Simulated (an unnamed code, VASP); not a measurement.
# AlP: VASP beside the unnamed code, part 3 of 3

Aim: how closely do two programs agree when they are given the same cell, functional and k mesh?

VASP 6.6.1 and the unnamed code.

So far: The structure; the unnamed code: zone-centre phonons, RPBE; VASP: zone-centre phonons, RPBE; Side by side; Looking for the cause.

### 6. VASP: relaxation of cell and atoms, HSE06

Level of this step: HSE06; plane waves and PAW (P, Al) (VASP).

The relaxed volume is the usual yardstick between codes: its relative difference is about their pressure difference at one cell divided by the bulk modulus. The cell compared in this pair holds 40.98 Å³, against 42.47 Å³ for the pair before.

INCAR

```
SYSTEM = AlP
PREC = Accurate
ENCUT = 450
EDIFF = 1E-07
NELM = 100
ISMEAR = 0
SIGMA = 0.03
LREAL = .FALSE.
ALGO = Normal
LHFCALC = .TRUE.
AEXX = 0.25
GGA = PE
HFSCREEN = 0.2
LASPH = .TRUE.
NBANDS = 10
PRECFOCK = Fast
LORBIT = 11
LWAVE = .FALSE.
LCHARG = .FALSE.
KPAR = 8
IBRION = 2
NSW = 50
ISIF = 3
EDIFFG = -0.002
```

POSCAR

```
AlP
1.0
    0.0000000000      2.7364837130      2.7364837130
    2.7364837130      0.0000000000      2.7364837130
    2.7364837130      2.7364837130      0.0000000000
P Al
1 1
Direct
    0.2500000000      0.2500000000      0.2500000000
    0.0000000000      0.0000000000      0.0000000000
```

KPOINTS

```
Automatic mesh
0
Gamma
7 7 7
0 0 0
```

Potentials, in the order of the species: P and Al (PBE family, release 64).

Started as:

```bash
> mpirun -np 8 vasp_std
```

Numbers of over 12 decimals in the logs are rounded to 6 here.

The program printed:

```text
[banner, memory and clock lines left out]
running    8 mpi-ranks, on    1 nodes
[...]
[... a notice as in an earlier step ...]

 LDA part: xc-table for (Slater+PW92), standard interpolation
 found WAVECAR, reading the header
 POSCAR, INCAR and KPOINTS ok, starting setup
[...]
reading WAVECAR
 the WAVECAR file was read successfully
 initial charge from wavefunction
 entering main loop
       N       E                     dE             d eps       ncg     rms          rms(c)
DAV:   1    -0.120315868687E+02   -0.12032E+02   -0.61861E-01   522   0.406E+00    0.888E+00
DAV:   2    -0.120353151437E+02   -0.37283E-02   -0.11083E-02   452   0.678E-01    0.571E+00
DAV:   3    -0.120343682867E+02    0.94686E-03   -0.84151E-04   480   0.161E-01    0.343E+00
DAV:   4    -0.120340849142E+02    0.28337E-03   -0.26385E-04   464   0.795E-02    0.204E+00
[...]
DAV:   8    -0.120339596933E+02    0.20410E-05   -0.17539E-06   442   0.836E-03    0.225E-01
[...]
DAV:   4    -0.120339721889E+02    0.91826E-06   -0.67460E-06   440   0.124E-02    0.818E-03
DAV:   5    -0.120339720441E+02    0.14488E-06   -0.65603E-07   464   0.408E-03    0.437E-03
DAV:   6    -0.120339720640E+02   -0.19941E-07   -0.13235E-07   250   0.180E-03
   2 F= -.12033972E+02 E0= -.12033972E+02  d E =-.126812E-04
 trial-energy change:   -0.000013  1 .order   -0.000011   -0.000064    0.000041
 step:   0.6250(harm=  0.6090)  dis= 0.00000  next Energy=   -12.033980 (dE=-0.203E-04)
[...]
N       E                     dE             d eps       ncg     rms          rms(c)
DAV:   1    -0.120339863616E+02   -0.14318E-04   -0.17567E-04   410   0.692E-02    0.183E-02
DAV:   2    -0.120339825064E+02    0.38552E-05   -0.49119E-06   434   0.126E-02    0.149E-02
DAV:   3    -0.120339808711E+02    0.16353E-05   -0.44818E-06   440   0.934E-03    0.605E-03
DAV:   4    -0.120339806335E+02    0.23756E-06   -0.93997E-07   432   0.459E-03    0.134E-03
DAV:   5    -0.120339804792E+02    0.15431E-06   -0.77368E-08   208   0.145E-03    0.120E-03
DAV:   6    -0.120339803822E+02    0.96982E-07   -0.23473E-08   200   0.859E-04
   3 F= -.12033980E+02 E0= -.12033980E+02  d E =-.209994E-04
[...]
reached required accuracy - stopping structural energy minimisation
```

From OUTCAR (step 6):

```text
  Total        0.0015679      0.0015679      0.0015679     -0.0000000      0.0000000      0.0000000
  in kB        0.0613779      0.0613779      0.0613779     -0.0000000      0.0000000      0.0000000
  external PRESSURE =       0.0613779 kB  Pullay stress =       0.0000000 kB

 POSITION                                       TOTAL-FORCE (eV/Angst)
 -----------------------------------------------------------------------------------
      1.36763      1.36763      1.36763         0.000000     -0.000000      0.000000
      0.00000      0.00000      0.00000        -0.000000      0.000000     -0.000000
 -----------------------------------------------------------------------------------
    total drift:                               -0.000000     -0.000001     -0.000001

  FREE ENERGIE OF THE ION-ELECTRON SYSTEM (eV)
  ---------------------------------------------------
  free  energy   TOTEN  =       -12.0339803822 eV

  energy  without entropy=      -12.0339803822  energy(sigma->0) =      -12.03398038

 reached required accuracy - stopping structural energy minimisation

[... 3 further parts left out ...]
[key lines of the parts left out:]
E-fermi :   4.1655
```

### 7. The unnamed code: relaxation of cell and atoms, HSE06

The same cell, functional, mesh and smearing now go to the unnamed code, which takes its cutoff from its data sets.

input.yaml

```yaml
crystal:
  lattice:
    - [0.0, 2.736483713, 2.736483713]
    - [2.736483713, 0.0, 2.736483713]
    - [2.736483713, 2.736483713, 0.0]
  atoms:
    - { symbol: P, position: [0.25, 0.25, 0.25] }
    - { symbol: Al, position: [0.0, 0.0, 0.0] }
hamiltonian:
  xc: { exchange: pbe, correlation: pbe, exx: { coeff: 0.25, omega: 0.2 } }
  pseudopotentials: { kind: paw }
kpoints:
  mp_grid: { grid: [7, 7, 7] }
scf:
  occupations: { method: gaussian, width: 0.03 }
relax:
  f_tol: 0.01
  max_steps: 60
  cell: { stress_tol: 0.05 }
output:
  forces: true
  stress: true
```

Started as:

```bash
> dft run input.yaml --threads 4 --pin off --max-ram 9216MiB --backend cpu --events-out ev --progress --plain --runs-dir out
```

The program printed:

```text
[...]
Crystal: 2 atoms, lattice volume = 40.983 Å³
Basis set: ecut = 420 eV, 821 PW (Γ), exchange–correlation on 54×54×54 points (8 copies of the dense FFT grid, shifted against one another)
Bands: 8, of which v1, the nominal top of the filled ones, is band 4 counted from 1 (3 counted from 0)
Symmetry: 24 space group operations
[...]
k-points: 20 of 343 (time reversal used)
[...]
--- Relaxed structure (2 steps of the walk, 2 accepted, 1 SCFs on fresh bases) ---
  F+E_penalty+E_count = -1295.44831568 eV   max|allowed force component| = 7.286e-17 eV/Å   (the final SCF, on the basis selected at the relaxed cell)
  cell:  # Å, volume = 41.0292 Å³
    - [0, 2.737501, 2.737501]
    - [2.737501, 0, 2.737501]
    - [2.737501, 2.737501, 0]
  atoms:
    - { symbol: P, position: [0.250000, 0.250000, 0.250000] }
    - { symbol: Al, position: [0, 0, 0] }
[key lines of the parts left out:]
Free energy (F): -1295.448316 eV
Fermi energy:    5.701106 eV
P = ⅓ Tr σ = 0.0272 GPa (0.272 kbar)
```

Elapsed: 29 s, on 4 threads of Arm Neoverse V1, shared host; peak memory 1.3 GiB; 1.7 min of CPU time.

### 8. Comparison

What differs besides the data sets and the points named for the pairs above, as far as they apply: exact exchange at q = 0 is treated differently, which shows on coarse meshes; VASP keeps PBE cores, the unnamed code makes them for the functional; both relaxations stop at a tolerance, which leaves soft axes loose, and VASP keeps its plane-wave basis; the unnamed code adds a Pulay correction to the stress that steers its cell, VASP none; VASP takes a coarser grid for exact exchange (PRECFOCK = Fast). Total energies have different zeros and are not compared.

The two programs side by side:

| quantity | unnamed code | VASP | difference |
| --- | --- | --- | --- |
| volume (Å³) | 41.03 | 40.93 | +0.25 % |
| edge a after relaxation, in the typed setting (Å) | 3.871 | 3.868 | +0.08 % |

The walks stopped with 0.03 GPa left in the unnamed code and 0.01 GPa in VASP; each walk ends within a tolerance, so the volume difference is uncertain by about these residues over the bulk modulus, most in soft cells.

### 9. Outcome

```
difference in mode 4 to 6 (zone-centre phonons, RPBE)      : 0.41 %
difference in volume (relaxation of cell and atoms, HSE06) : 0.25 %
```

In words: The difference in volume is 0.25 % (relaxation of cell and atoms, HSE06), within the 1.2 % picked in this series as the mark of a large difference, as far as the stopping tolerances let one tell. For zone-centre phonons, RPBE: no further run halves the difference in mode 4 to 6; only the unnamed code's side was varied. The all-electron run, which needs no data set, lies 0.33 % from VASP and 0.083 % from the unnamed code's PAW result, so it sides with the unnamed code. How closely two codes agree says nothing of how well the functional describes the real material.

[Lines on the potential files, build, host, timing and source positions are cut from VASP's logs without a mark.]

[Logs are printed without paths, hosts, clocks, repeated set-up lines and the standing remarks that a program may print on its own settings, such as how far it seeks lower states.]

[Hosts, paths, dates, database ids (printed as entryN), source tags and the programs' standing remarks are cut or masked in the printed files.]
